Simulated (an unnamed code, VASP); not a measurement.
# YbNiH3: VASP beside the unnamed code, part 2 of 2

Wanted: the spread between two codes on one cell, functional and k mesh. The cell is taken from a series of runs on this material, whose earlier steps may have relaxed, scaled, displaced or heated it; both programs get it as it stands.

VASP 6.6.1 and the unnamed code.

So far: The starting structure; the unnamed code: relaxation of cell and atoms, PBEsol, pair 1.

## 3. VASP: relaxation of cell and atoms, PBEsol, pair 1

Level of this step: PBEsol, no spin polarisation; plane waves and PAW (Yb, Ni, H) (VASP).

The same cell, functional, mesh and smearing now go to VASP, with its own data sets.

Lines of VASP's logs that name or quote its potential files are left out.

Contents of INCAR:

```
SYSTEM = YbNiH3
PREC = Accurate
ENCUT = 600
EDIFF = 1E-07
NELM = 200
ISMEAR = 0
SIGMA = 0.1
LREAL = .FALSE.
ALGO = Normal
GGA = PS
NBANDS = 24
LASPH = .TRUE.
LORBIT = 11
LWAVE = .FALSE.
LCHARG = .FALSE.
ISIF = 3
IBRION = 2
NSW = 80
EDIFFG = -0.005
GGA_COMPAT = .FALSE.
NELMIN = 4
LMAXMIX = 6
KPAR = 2
```

Contents of POSCAR:

```
YbNiH3
1.0
    3.4704530000      0.0000000000      0.0000000000
    0.0000000000      3.4704530000      0.0000000000
    0.0000000000      0.0000000000      3.4704530000
Yb Ni H
1 1 3
Direct
    0.5000001441      0.5000001441      0.5000001441
    0.0000001441      0.0000001441      0.0000001441
    0.0000001441      0.0000001441      0.5000001441
    0.0000001441      0.5000001441      0.0000001441
    0.5000001441      0.0000001441      0.0000001441
```

Contents of KPOINTS:

```
Automatic mesh
0
Gamma
10 10 10
0 0 0
```

Potentials, in the order of the species: Yb, Ni and H (PBE family, release 64).

Command:

```bash
> mpirun -np 2 vasp_std
```

Numbers of over 12 decimals in the logs are rounded to 6 here.

Output:

```text
[banner, memory and clock lines left out]
running    2 mpi-ranks, on    1 nodes
 distrk:  each k-point on    1 cores,    2 groups
 distr:  one band on    1 cores,    1 groups

 POSCAR found type information on POSCAR YbNiH
 POSCAR found :  3 types and       5 ions
|                                                                             |
|               ----> ADVICE to this user running VASP <----                  |
|                                                                             |
|     You enforced a specific xc type in the INCAR file but a different       |
|     [... a line on the potential file left out ...]
|     I HOPE YOU KNOW WHAT YOU ARE DOING!                                     |
|                                                                             |

 LDA part: xc-table for (Slater+PW92), standard interpolation
 POSCAR, INCAR and KPOINTS ok, starting setup
 FFT: planning ... GRIDC
 FFT: planning ... GRID_SOFT
 FFT: planning ... GRID
 WAVECAR not read
 entering main loop
       N       E                     dE             d eps       ncg     rms          rms(c)
DAV:   1     0.212917657534E+03    0.21292E+03   -0.14920E+04  3696   0.104E+04
DAV:   2     0.868861833680E+01   -0.20423E+03   -0.19689E+03  3448   0.780E+02
DAV:   3    -0.199856520865E+02   -0.28674E+02   -0.28172E+02  3728   0.175E+02
DAV:   4    -0.244694183005E+02   -0.44838E+01   -0.44539E+01  5184   0.514E+01
DAV:   5    -0.248723691998E+02   -0.40295E+00   -0.40260E+00  4328   0.161E+01    0.367E+01
DAV:   6    -0.324212902371E+02   -0.75489E+01   -0.97191E+01  4304   0.391E+02    0.454E+01
DAV:   7    -0.253548401215E+02    0.70665E+01   -0.26216E+01  3688   0.232E+02    0.411E+01
DAV:   8    -0.228388021612E+02    0.25160E+01   -0.63499E+00  3920   0.187E+02    0.131E+01
DAV:   9    -0.233560102889E+02   -0.51721E+00   -0.85405E+00  4048   0.625E+01    0.172E+01
DAV:  10    -0.231532492287E+02    0.20276E+00   -0.29249E+00  4200   0.790E+01    0.131E+01
DAV:  11    -0.228625460729E+02    0.29070E+00   -0.11337E+00  4448   0.330E+01    0.115E+01
DAV:  12    -0.228906287892E+02   -0.28083E-01   -0.10453E-01  4656   0.376E+00    0.131E+01
DAV:  13    -0.227686596262E+02    0.12197E+00   -0.88446E-02  3696   0.242E+01    0.974E+00
DAV:  14    -0.229381331136E+02   -0.16947E+00   -0.20943E+00  3520   0.504E+01    0.691E+00
[...]
DAV:  24    -0.227217998229E+02    0.40809E-03   -0.75155E-04  5040   0.102E+00    0.238E-01
DAV:  25    -0.227217750876E+02    0.24735E-04   -0.20258E-04  5208   0.313E-01    0.280E-01
DAV:  26    -0.227217697885E+02    0.52991E-05   -0.30247E-05  5184   0.238E-01    0.461E-02
DAV:  27    -0.227217735563E+02   -0.37678E-05   -0.32261E-05  4840   0.195E-01    0.310E-02
DAV:  28    -0.227217733345E+02    0.22187E-06   -0.31248E-06  5136   0.171E-02    0.324E-02
DAV:  29    -0.227217711444E+02    0.21900E-05   -0.17772E-06  4016   0.598E-02    0.240E-02
DAV:  30    -0.227217706469E+02    0.49753E-06   -0.92694E-07  4032   0.417E-02    0.593E-03
DAV:  31    -0.227217706480E+02   -0.11478E-08   -0.17334E-07  2952   0.493E-03
   1 F= -.22721771E+02 E0= -.22716973E+02  d E =-.227218E+02
[... from here on, the cycles between the ionic steps are left out ...]
   4 F= -.22722240E+02 E0= -.22717456E+02  d E =-.469252E-03
   5 F= -.22722273E+02 E0= -.22717494E+02  d E =-.502839E-03
   6 F= -.22722261E+02 E0= -.22717488E+02  d E =-.489971E-03
   7 F= -.22722269E+02 E0= -.22717490E+02  d E =-.498354E-03
   8 F= -.22722346E+02 E0= -.22717567E+02  d E =-.772606E-04
   9 F= -.22722339E+02 E0= -.22717537E+02  d E =-.698886E-04
  10 F= -.22722297E+02 E0= -.22717506E+02  d E =-.282608E-04
 curvature:  -0.01 expect dE=-0.664E-06 dE for cont linesearch -0.664E-06
 ZBRENT: interpolating
 opt :   0.3448  next Energy=   -22.722303 (dE=-0.341E-04)
 bond charge predicted
       N       E                     dE             d eps       ncg     rms          rms(c)
DAV:   1    -0.227224668231E+02   -0.16954E-03   -0.54759E-04  4136   0.673E-01    0.293E-01
DAV:   2    -0.227256399346E+02   -0.31731E-02   -0.70753E-03  2816   0.484E+00    0.984E-01
DAV:   3    -0.227224390135E+02    0.32009E-02   -0.56827E-03  3232   0.477E+00    0.133E-01
DAV:   4    -0.227223127500E+02    0.12626E-03   -0.18495E-04  4216   0.508E-01    0.309E-02
DAV:   5    -0.227223090713E+02    0.36787E-05   -0.17510E-05  4664   0.835E-02    0.206E-02
DAV:   6    -0.227223088849E+02    0.18638E-06   -0.69954E-06  5080   0.551E-02    0.264E-02
DAV:   7    -0.227223100736E+02   -0.11887E-05   -0.14645E-06  4472   0.356E-02    0.333E-02
DAV:   8    -0.227223090013E+02    0.10723E-05   -0.28580E-06  3872   0.860E-02    0.255E-03
DAV:   9    -0.227223090175E+02   -0.16164E-07   -0.16267E-07  2952   0.343E-03
  11 F= -.22722309E+02 E0= -.22717526E+02  d E =-.400151E-04
 curvature:  -0.11 expect dE=-0.614E-06 dE for cont linesearch -0.614E-06
 trial: gam=-0.11088 g(F)=  0.109E-47 g(S)=  0.562E-05 ort = 0.270E-04 (trialstep = 0.828E+00)
 search vector abs. value=  0.123E-05
 reached required accuracy - stopping structural energy minimisation
```

Hardware: 2 MPI ranks of AMD EPYC 7R43 (Zen 3), shared host.

Parts of OUTCAR (step 3):

```text
ion  position               nearest neighbor table
   1  0.500  0.500  0.500-   2 3.01   2 3.01   2 3.01   2 3.01   2 3.01   2 3.01   2 3.01   2 3.01

  LATTYP: Found a simple cubic cell.
 ALAT       =     3.4704530000

 Subroutine GETGRP returns: Found 48 space group operations
 (whereof 48 operations were pure point group operations)

The static configuration has the point symmetry O_h .

 Found     56 irreducible k-points:

   k-points           NKPTS =     56   k-points in BZ     NKDIM =     56   number of bands    NBANDS=     24

   dimension x,y,z NGX =    28 NGY =   28 NGZ =   28
   dimension x,y,z NGXF=    56 NGYF=   56 NGZF=   56

   ENCUT  =  600.0 eV  44.10 Ry    6.64 a.u.   6.93  6.93  6.93*2*pi/ulx,y,z

   NELECT =      37.0000    total number of electrons

 k-points in reciprocal lattice and weights: Automatic mesh
   0.00000000  0.00000000  0.00000000       0.001
   0.10000000  0.00000000  0.00000000       0.006
   0.20000000  0.00000000  0.00000000       0.006
   0.30000000  0.00000000  0.00000000       0.006
   0.40000000  0.00000000  0.00000000       0.006
   0.50000000  0.00000000  0.00000000       0.003
   0.10000000  0.10000000  0.00000000       0.012
   0.20000000  0.10000000  0.00000000       0.024
   0.30000000  0.10000000  0.00000000       0.024
[...]
0.50000000  0.50000000  0.40000000       0.006
   0.50000000  0.50000000  0.50000000       0.001

 average (electrostatic) potential at core
       1 -31.5738       2 -86.3320       3 -31.8030       4 -31.8030       5 -31.8030

 E-fermi :   5.0923

 k-point     1 :       0.0000    0.0000    0.0000
  band No.  band energies     occupation
    ...
     13       4.7341      2.00000
     14       4.7459      2.00000
     15       4.7459      2.00000
     16       4.7459      2.00000
     17       4.8303      1.99979
     18       5.9978      0.00000
     19       5.9978      0.00000
     20       9.8795      0.00000
     21       9.8795      0.00000
     22       9.8795      0.00000
    ...

 k-point     2 :       0.1000    0.0000    0.0000
  band No.  band energies     occupation
    ...
     13       4.7444      2.00000
     14       4.7485      2.00000
     15       4.7534      2.00000
     16       4.7534      2.00000
     17       4.8354      1.99972
     18       5.7517      0.00000
     19       5.9938      0.00000
     20       9.2849      0.00000
     21       9.2849      0.00000
     22       9.5029      0.00000
    ...

 k-point     3 :       0.2000    0.0000    0.0000
  band No.  band energies     occupation
    ...
     14       4.7709      1.99999
     15       4.7754      1.99999
     16       4.7754      1.99999
     17       4.8492      1.99941
     18       5.0994      0.91999
     19       5.9804      0.00000
     20       8.3856      0.00000
     21       8.3856      0.00000
     22       9.5415      0.00000
     23      10.0072      0.00000
    ...

  Total       -0.0139397     -0.0139397     -0.0139397     -0.0000000      0.0000000      0.0000000
  in kB       -0.5367581     -0.5367581     -0.5367581     -0.0000000      0.0000000      0.0000000
  external PRESSURE =      -0.5367581 kB  Pullay stress =       0.0000000 kB

  energy-cutoff  :      600.00
  volume of cell :       41.61
      direct lattice vectors                 reciprocal lattice vectors
     3.465201922  0.000000000 -0.000000000     0.288583471 -0.000000000  0.000000000
     0.000000000  3.465201922  0.000000000    -0.000000000  0.288583471 -0.000000000
    -0.000000000  0.000000000  3.465201922     0.000000000 -0.000000000  0.288583471

 POSITION                                       TOTAL-FORCE (eV/Angst)
 -----------------------------------------------------------------------------------
      1.73260      1.73260      1.73260        -0.000000     -0.000000      0.000000
      0.00000      0.00000      0.00000         0.000000      0.000000      0.000000
      0.00000      0.00000      1.73260         0.000000      0.000000      0.000000
      0.00000      1.73260      0.00000         0.000000      0.000000      0.000000
      1.73260      0.00000      0.00000         0.000000      0.000000      0.000000
 -----------------------------------------------------------------------------------
    total drift:                               -0.001608     -0.001608     -0.001608

  FREE ENERGIE OF THE ION-ELECTRON SYSTEM (eV)
  ---------------------------------------------------
  free  energy   TOTEN  =       -22.7223090175 eV

  energy  without entropy=      -22.7127425461  energy(sigma->0) =      -22.71752578

 reached required accuracy - stopping structural energy minimisation

 total charge
# of ion       s       p       d       f       tot
--------------------------------------------------
    1        2.124   6.073   0.453  13.593  22.243
    2        0.479   0.568   8.513   0.000   9.561
    3        0.515   0.023   0.000   0.000   0.538
    4        0.515   0.023   0.000   0.000   0.538
    5        0.515   0.023   0.000   0.000   0.538
--------------------------------------------------
tot          4.149   6.709   8.967  13.593  33.418

[... 3 further parts left out ...]
```

CONTCAR:

```
YbNiH3
   1.00000000000000
     3.4652019216632959    0.0000000000000000   -0.0000000000000000
     0.0000000000000000    3.4652019216632959    0.0000000000000000
    -0.0000000000000000    0.0000000000000000    3.4652019216632959
  Yb              Ni              H
     1     1     3
Direct
     0.5000001440999995    0.5000001440999995    0.5000001440999995
     0.0000001440999995    0.0000001440999995    0.0000001440999995
     0.0000001440999995    0.0000001440999995    0.5000001440999995
     0.0000001440999995    0.5000001440999995    0.0000001440999995
     0.5000001440999995    0.0000001440999995    0.0000001440999995
```

This run has no spin polarisation, so a moment on Ni, if there is one, isn't seen. Its electron count is odd, so without a moment it is a metal by construction. The run keeps the 48 symmetry operations of its start, so it cannot find a distortion of lower symmetry.

## 4. Comparison

Known differences besides the potentials themselves: the data sets hold 45 valence electrons in the unnamed code (on its default PAW (the set named soft_2) files) and 37 in VASP; the cutoff is 420 eV in the unnamed code and 600 eV in VASP; the unnamed code makes its cores anew for this functional, VASP keeps those of its PBE data sets; the unnamed code adds a Pulay correction to the stress that steers its cell, VASP none. Total energies have different zeros and are not compared.

The two programs side by side:

| quantity | unnamed code | VASP | difference |
| --- | --- | --- | --- |
| volume (Å³) | 41.57 | 41.61 | -0.09 % |
| edge a after relaxation, in the typed setting (Å) | 3.464 | 3.465 | -0.03 % |

## 5. VASP: relaxation of cell and atoms, PBEsol, pair 2

The relaxed volume is the usual yardstick between codes: in a stiff, nearly cubic crystal its relative difference is about their pressure difference at one cell divided by the bulk modulus.

Changes to INCAR since step 3:

```diff
@@ -5,4 +5,4 @@
 NELM = 200
-ISMEAR = 0
-SIGMA = 0.1
+ISMEAR = 1
+SIGMA = 0.2
 LREAL = .FALSE.
```

Contents of POSCAR:

```
YbNiH3
1.0
    3.4641850000      0.0000000000      0.0000000000
    0.0000000000      3.4641850000      0.0000000000
    0.0000000000      0.0000000000      3.4641850000
Yb Ni H
1 1 3
Direct
    0.5000001443      0.5000001443      0.5000001443
    0.0000001443      0.0000001443      0.0000001443
    0.0000001443      0.0000001443      0.5000001443
    0.0000001443      0.5000001443      0.0000001443
    0.5000001443      0.0000001443      0.0000001443
```

Contents of KPOINTS:

```
Automatic mesh
0
Gamma
12 12 12
0 0 0
```

Command:

```bash
> mpirun -np 2 vasp_std
```

Output:

```text
[banner, memory and clock lines left out]
running    2 mpi-ranks, on    1 nodes
[...]
[... a notice as in an earlier step ...]

 LDA part: xc-table for (Slater+PW92), standard interpolation
 POSCAR, INCAR and KPOINTS ok, starting setup
[...]
entering main loop
       N       E                     dE             d eps       ncg     rms          rms(c)
DAV:   1     0.210714571789E+03    0.21071E+03   -0.14758E+04  5536   0.103E+04
DAV:   2     0.836786749540E+01   -0.20235E+03   -0.19538E+03  5128   0.792E+02
DAV:   3    -0.200286088099E+02   -0.28396E+02   -0.27880E+02  5680   0.175E+02
DAV:   4    -0.244328955365E+02   -0.44043E+01   -0.43810E+01  7696   0.510E+01
[...]
DAV:  31    -0.226720814987E+02    0.77698E-06   -0.14597E-06  6664   0.219E-02    0.286E-02
DAV:  32    -0.226720809043E+02    0.59436E-06   -0.47450E-07  5440   0.287E-02    0.132E-02
DAV:  33    -0.226720808268E+02    0.77472E-07   -0.27675E-07  4392   0.118E-02
   1 F= -.22672081E+02 E0= -.22701799E+02  d E =-.226721E+02
[... from here on, the cycles between the ionic steps are left out ...]
   2 F= -.22672171E+02 E0= -.22701908E+02  d E =-.901221E-04
   3 F= -.22672237E+02 E0= -.22701959E+02  d E =-.156427E-03
   4 F= -.22672217E+02 E0= -.22701938E+02  d E =-.135739E-03
[...]
reached required accuracy - stopping structural energy minimisation
```

Parts of OUTCAR (step 5):

```text
  Total       -0.0205855     -0.0205855     -0.0205855      0.0000000     -0.0000000     -0.0000000
  in kB       -0.7949430     -0.7949430     -0.7949430      0.0000000     -0.0000000     -0.0000000
  external PRESSURE =      -0.7949430 kB  Pullay stress =       0.0000000 kB

 POSITION                                       TOTAL-FORCE (eV/Angst)
 -----------------------------------------------------------------------------------
      1.73094      1.73094      1.73094        -0.000000     -0.000000      0.000000
      0.00000      0.00000      0.00000         0.000000      0.000000      0.000000
      0.00000      0.00000      1.73094         0.000000      0.000000      0.000000
      0.00000      1.73094      0.00000         0.000000      0.000000      0.000000
      1.73094      0.00000      0.00000         0.000000      0.000000      0.000000
 -----------------------------------------------------------------------------------
    total drift:                               -0.001608     -0.001608     -0.001608

  FREE ENERGIE OF THE ION-ELECTRON SYSTEM (eV)
  ---------------------------------------------------
  free  energy   TOTEN  =       -22.6722165656 eV

  energy  without entropy=      -22.7613798777  energy(sigma->0) =      -22.70193767

[... 1 part as in an earlier step ...]

[... 3 further parts left out ...]
[key lines of the parts left out:]
E-fermi :   5.0572
```

## 6. The unnamed code: relaxation of cell and atoms, PBEsol, pair 2

The same cell, functional, mesh and smearing now go to the unnamed code, which takes its cutoff from its data sets.

The cell is taken from a series of runs on this material, whose earlier steps may have relaxed, scaled, displaced or heated it; both programs get it as it stands.

Contents of input.yaml:

```yaml
crystal:
  lattice:
    - [3.4641853198, 0.0, 0.0]
    - [0.0, 3.4641853198, 0.0]
    - [0.0, 0.0, 3.4641853198]
  atoms:
    - { symbol: Yb, position: [0.5, 0.5, 0.5] }
    - { symbol: Ni, position: [0.0, 0.0, 0.0] }
    - { symbol: H, position: [0.0, 0.0, 0.5] }
    - { symbol: H, position: [0.0, 0.5, 0.0] }
    - { symbol: H, position: [0.5, 0.0, 0.0] }
kpoints:
  mp_grid: { grid: [12, 12, 12] }
hamiltonian:
  xc: pbesol
scf:
  occupations: { method: methfessel_paxton, width: 0.2 }
output:
  forces: true
  stress: true
  eigenvalues: true
relax:
  adjacent_minimum: "off"
  f_tol: 0.001
  max_steps: 60
  cell: { stress_tol: 0.01 }
```

Command:

```bash
> dft run input.yaml --threads 4 --pin off --max-ram 14336MiB --backend cpu --events-out ev --progress --plain --runs-dir out
```

Output:

```text
[...]
Crystal: 5 atoms, lattice volume = 41.572 Å³
Basis set: ecut = 420 eV, 799 PW (Γ), exchange–correlation on 48×48×48 points (8 copies of the dense FFT grid, shifted against one another)
Bands: 28, of which v1, the nominal top of the filled ones, is band 23 counted from 1 (22 counted from 0)
Symmetry: 48 space group operations
[...]
k-points: 84 of 1728
[...]
--- Relaxed structure (3 steps of the walk, 3 accepted, 1 SCFs on fresh bases) ---
[...]
cell:  # Å, volume = 41.4684 Å³
    - [3.461300, 0, 0]
    - [0, 3.461300, 0.0]
    - [0, 0.0, 3.461300]
  atoms:
    - { symbol: Yb, position: [0.500000, 0.500000, 0.500000] }
    - { symbol: Ni, position: [0, 0, 0] }
    - { symbol: H, position: [0, 0, 0.500000] }
    - { symbol: H, position: [0, 0.500000, 0] }
    - { symbol: H, position: [0.500000, 0, 0] }
[key lines of the parts left out:]
SCF converged after 7 iterations
Free energy (F): -19531.130807 eV
Fermi energy:    15.367414 eV
P = ⅓ Tr σ = -0.0025 GPa (-0.025 kbar)
```

Elapsed: 5.9 s, on 4 threads of Intel Xeon Platinum 8375C at 2.90GHz (Ice Lake), shared host; peak memory 0.49 GiB.

## 7. Comparison

What differs besides the data sets and the points named for the pairs above, as far as they apply: the data sets hold 45 valence electrons in the unnamed code (on its default PAW (the set named soft_2) files) and 37 in VASP. Total energies have different zeros and are not compared.

Both answers:

| quantity | unnamed code | VASP | difference |
| --- | --- | --- | --- |
| volume (Å³) | 41.47 | 41.49 | -0.05 % |
| edge a after relaxation, in the typed setting (Å) | 3.461 | 3.462 | -0.02 % |

## 8. What came out

- difference in volume (relaxation of cell and atoms, PBEsol, pair 1): -0.088 %
- difference in volume (relaxation of cell and atoms, PBEsol, pair 2): -0.050 %

In words: The difference in volume is -0.088 % (relaxation of cell and atoms, PBEsol, pair 1), within the 1.2 % picked in this series as the mark of a large difference, as far as the stopping tolerances let one tell. The data sets hold unlike numbers of valence electrons (45 in the unnamed code and 37 in VASP), so part of the differences may come from the potentials. Such differences can come from data sets, numerical settings and the points named under the comparisons, not from the functional's error against experiment.

[Lines on the potential files, build, host, timing and source positions are cut from VASP's logs without a mark.]

[Logs are printed without paths, hosts, clocks, repeated set-up lines and the standing remarks that a program may print on its own settings, such as how far it seeks lower states.]

[Hosts, paths, dates, database ids (printed as entryN), source tags and the programs' standing remarks are cut or masked in the printed files.]

[VASP runs that did not converge can be left out without a line of their own.]
